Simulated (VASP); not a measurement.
# TaRu (Cmmm) in VASP: single point with r2SCAN

Aim: the single point of TaRu with r2SCAN.

Program: VASP 6.6.1. These are calculated values, not measurements. Logs are shortened: lines on timing, memory, paths and dates and some standing lists are left out, and cuts for length are marked.

## (1) The cell of the first run

It takes space group Cmmm (No. 65, orthorhombic). The conventional cell has a = 4.406 Å, b = 4.609 Å, c = 3.187 Å, α = 90.00°, β = 90.00°, γ = 90.00°. Within 3.6 Å of Ta (site symmetry mmm) lie 8 Ru at 2.72 to 2.80 Å and 6 Ta at 3.19 Å. Ru (site symmetry mmm) has 8 Ta at 2.72 to 2.80 Å and 6 Ru at 3.19 Å within 3.6 Å.

## (2) Single point, r2SCAN (strain +0.0450 x Voigt [0, 0, 0, 0, 0, 1])

File POSCAR:

```
TaRu
1.0
    3.1870000000      0.0717075000      0.0000000000
    0.0717075000      3.1870000000      0.0000000000
    0.0000000000      0.0000000000      3.1870000000
Ta Ru
1 1
Direct
    0.5000000000      0.5000000000      0.5000000000
    0.0000000000      0.0000000000      0.0000000000
```

File INCAR.step1:

```
  PREC = Accurate
  ENCUT = 520
  ISMEAR = 0
  SIGMA = 0.15
  LREAL = F
  LASPH = T
  NELM = 60
  NBANDS = 20
  GGA = PE
  ALGO = Normal
  EDIFF = 1E-4
  LWAVE = T
  LCHARG = F
```

File INCAR.step2:

```
  PREC = Accurate
  ENCUT = 520
  EDIFF = 1E-7
  ISMEAR = 0
  SIGMA = 0.15
  LREAL = F
  LASPH = T
  NELM = 60
  ALGO = Normal
  ISIF = 2
  LWAVE = F
  LCHARG = F
  METAGGA = R2SCAN
  LMIXTAU = T
  NBANDS = 20
  ISTART = 1
```

File KPOINTS:

```
regular mesh
0
Gamma
  16 16 16
```

Potentials or basis: VASP PAW PBE potentials, release 64 (Ta_pv, Ru_pv).

Command:

```bash
> cat potpaw_PBE.64/Ta_pv/POTCAR potpaw_PBE.64/Ru_pv/POTCAR > POTCAR
> cp INCAR.step1 INCAR
> mpirun -np 1 vasp_std > vasp.out
> cp INCAR.step2 INCAR
> mpirun -np 1 vasp_std > vasp.out
```

OUTCAR:

```text
PREC = Accurate
   ENCUT = 520
   EDIFF = 1E-7
   ISMEAR = 0
   LREAL = F
   LASPH = T
   NELM = 60
   ISIF = 2
   METAGGA = R2SCAN
   ISTART = 1

 ion  position               nearest neighbor table
   1  0.500  0.500  0.500-   2 2.72   2 2.72   2 2.72   2 2.72   2 2.80   2 2.80   2 2.80   2 2.80

   2  0.000  0.000  0.000-   1 2.72   1 2.72   1 2.72   1 2.72   1 2.80   1 2.80   1 2.80   1 2.80

  LATTYP: Found a base centered orthorhombic cell.
 ALAT       =     4.4056889043
 B/A-ratio  =     1.0460358056
 C/A-ratio  =     0.7233828964

  Lattice vectors:

 A1 = (  -0.0717075000,  -3.1870000000,   0.0000000000)
 A2 = (   3.1870000000,   0.0717075000,   0.0000000000)
 A3 = (   0.0000000000,   0.0000000000,   3.1870000000)

Analysis of symmetry for initial positions (statically):
=====================================================================
 Subroutine PRICEL returns:
 Original cell was already a primitive cell.

 Routine SETGRP: Setting up the symmetry group for a
 base centered orthorhombic supercell.

 Subroutine GETGRP returns: Found  8 space group operations
 (whereof  8 operations were pure point group operations)
 out of a pool of  8 trial point group operations.

The static configuration has the point symmetry D_2h.

Analysis of symmetry for dynamics (positions and initial velocities):
=====================================================================
 Subroutine PRICEL returns:
 Original cell was already a primitive cell.

 Routine SETGRP: Setting up the symmetry group for a
 base centered orthorhombic supercell.

 Subroutine GETGRP returns: Found  8 space group operations
 (whereof  8 operations were pure point group operations)
 out of a pool of  8 trial point group operations.

The dynamic configuration has the point symmetry D_2h.

 Subroutine INISYM returns: Found  8 space group operations
 (whereof  8 operations are pure point group operations),
 and found     1 'primitive' translations

----------------------------------------------------------------------------------------

                                     Primitive cell

  volume of cell :      32.3539

  direct lattice vectors                    reciprocal lattice vectors
     3.187000000  0.071707500  0.000000000     0.313933639 -0.007063507  0.000000000
     0.071707500  3.187000000  0.000000000    -0.007063507  0.313933639  0.000000000
[... 81 lines left out ...]
   LSORBIT =      F    spin-orbit coupling
   LASPH  =      T    aspherical Exc in radial PAW
   ENCUT  =  520.0 eV  38.22 Ry    6.18 a.u.   5.93  5.93  5.93*2*pi/ulx,y,z
   NELM   =     60;   NELMIN=  2; NELMDL=  0     # of ELM steps
   EDIFF  = 0.1E-06   stopping-criterion for ELM
   LREAL  =      F    real-space projection
   EDIFFG = 0.1E-05   stopping-criterion for IOM
   NSW    =      0    number of steps for IOM
   IBRION =     -1    ionic relax: 0-MD 1-quasi-New 2-CG
   NFREE  =      0    steps in history (QN), initial steepest desc. (CG)
   ISIF   =      2    stress and relaxation
   ISYM   =      2    0-nonsym 1-usesym 2-fastsym
   POTIM  = 0.5000    time-step for ionic-motion
   TEBEG  =    0.0;   TEEND  =   0.0 temperature during run
   PSTRESS=    0.0 pullay stress
   NELECT =      25.0000    total number of electrons
   NUPDOWN=      -1.0000    fix difference up-down
   EMIN   =  10.00;   EMAX   =-10.00  energy-range for DOS
   EFERMI =   0.00;   METHOD = LEGACY
   ISMEAR =     0;   SIGMA  =   0.15  broadening in eV -4-tet -1-fermi 0-gaus
   EFERMI_NEDOS =   21; number of points for ismear=-14 and -15
   IALGO  =     38    algorithm
   IMIX   =      4    mixing-type and parameters
     AMIX     =   0.40;   BMIX     =  1.00
     AMIX_MAG =   1.60;   BMIX_MAG =  1.00
  volume/ion in A,a.u.               =      16.18       109.17
  Fermi-wavevector in a.u.,A,eV,Ry     =   1.502263  2.838866 30.705563  2.256795
  Thomas-Fermi vector in A             =   2.613527
   LORBIT       =      0    0 simple, 1 ext, 2 COOP (PROOUT), +10 PAW based schemes
   METAGGA = R2SCAN    functional components
   LHFCALC =     F    Hartree Fock is set to
   AEXX    =    0.0000 exact exchange contribution
   IVDW    =     0    specifies the selected vdW correction
   LEPSILON=     F    determine dielectric tensor
   LRPA    =     F    only Hartree local field effects (RPA)
 non-spin polarized calculation
 Gauss-broadening in eV      SIGMA  =   0.15
  energy-cutoff  :      520.00
  volume of cell :       32.35
 maximum number of plane-waves:       898
   NGX = 11   NGY = 11   NGZ = 11

 number of electron      24.9999995 magnetization

 Free energy of the ion-electron system (eV)
  ---------------------------------------------------
  ext. energy  EPLUGINS =         0.00000000
  ---------------------------------------------------
  free energy    TOTEN  =       -74.61125544 eV

  energy without entropy =      -74.57456889  energy(sigma->0) =      -74.59291217

 E-fermi :   9.2913     XC(G=0): -14.3380

 val. band max:        9.2904945316   @ k =   0.4375   0.1250   0.2500
 cond. band min:       9.2915549859   @ k =   0.5000   0.0000   0.2500
 fundamental gap:      0.0010604543
 Fermi energy:         9.2913122087

 k-point     1 :       0.0000    0.0000    0.0000
  band No.  band energies     occupation
      1     -35.3951      2.00000
      2     -35.3571      2.00000
      3     -35.3196      2.00000
      4     -27.1271      2.00000
      5     -27.1124      2.00000
      6     -27.1050      2.00000
[... 541 lines left out ...]
     19      17.6879      0.00000
     20      17.8441      0.00000

 [... further k-points ...]

------------------------ aborting loop because EDIFF is reached ----------------------------------------

  FORCE on cell =-STRESS in cart. coord.  units (eV):
  Direction    XX          YY          ZZ          XY          YZ          ZX
  --------------------------------------------------------------------------------------
  -------------------------------------------------------------------------------------
  Total       -1.2522178     -1.2522178     -1.2572725     -0.6917351      0.0000000      0.0000000
  in kB      -62.0103485    -62.0103485    -62.2606594    -34.2550123      0.0000000      0.0000000
  external PRESSURE =     -62.0937855 kB  Pullay stress =       0.0000000 kB

 VOLUME and BASIS-vectors are now :
 -----------------------------------------------------------------------------
  energy-cutoff  :      520.00
  volume of cell :       32.35
      direct lattice vectors                 reciprocal lattice vectors
     3.187000000  0.071707500  0.000000000     0.313933639 -0.007063507  0.000000000
     0.071707500  3.187000000  0.000000000    -0.007063507  0.313933639  0.000000000
     0.000000000  0.000000000  3.187000000     0.000000000  0.000000000  0.313774710

 POSITION                                       TOTAL-FORCE (eV/Angst)
 -----------------------------------------------------------------------------------
      1.62935      1.62935      1.59350         0.000000      0.000000      0.000000
      0.00000      0.00000      0.00000        -0.000000     -0.000000      0.000000
 -----------------------------------------------------------------------------------
    total drift:                                0.000000      0.000000     -0.000000

  FREE ENERGIE OF THE ION-ELECTRON SYSTEM (eV)
  ---------------------------------------------------
  free  energy   TOTEN  =       -74.6112554378 eV

  energy  without entropy=      -74.5745688948  energy(sigma->0) =      -74.59291217
```

OSZICAR.step1:

```text
N       E                     dE             d eps       ncg     rms          rms(c)
DAV:   1     0.228820755113E+03    0.22882E+03   -0.14185E+04 26288   0.128E+03
DAV:   2    -0.170787174444E+02   -0.24590E+03   -0.24068E+03 28572   0.396E+02
DAV:   3    -0.226968024819E+02   -0.56181E+01   -0.55573E+01 30756   0.613E+01
DAV:   4    -0.227405443926E+02   -0.43742E-01   -0.43652E-01 31092   0.546E+00
DAV:   5    -0.227412995080E+02   -0.75512E-03   -0.75446E-03 32120   0.624E-01    0.170E+01
DAV:   6    -0.218001988691E+02    0.94110E+00   -0.13115E+00 29860   0.104E+01    0.706E+00
DAV:   7    -0.216462127613E+02    0.15399E+00   -0.91892E-01 29672   0.610E+00    0.219E+00
DAV:   8    -0.215886080705E+02    0.57605E-01   -0.32281E-01 29896   0.312E+00    0.665E-01
DAV:   9    -0.215851507314E+02    0.34573E-02   -0.84640E-03 30612   0.781E-01    0.218E-01
DAV:  10    -0.215851164660E+02    0.34265E-04   -0.31402E-04 31064   0.162E-01
   1 F= -.21585116E+02 E0= -.21566176E+02  d E =-.378799E-01
```

Run time: 5.4 min. Hardware: 1 thread of Intel Xeon 6975P-C (Granite Rapids), shared host; peak memory 0.5 GiB.

Results:

```
Free energy            : -74.6113 eV
Pressure               : -6.2 GPa
Band gap on the k mesh : zero (an odd number of electrons rules out a gap without spin polarisation)
```

Caveat: the cell differs from its parent crystal (strain +0.0450 x Voigt [0, 0, 0, 0, 0, 1]); the cell stands under tension; the PAW data sets were made with another functional, which shifts forces and pressure a little; spin-orbit coupling is left out, which moves the levels of the heavy elements.
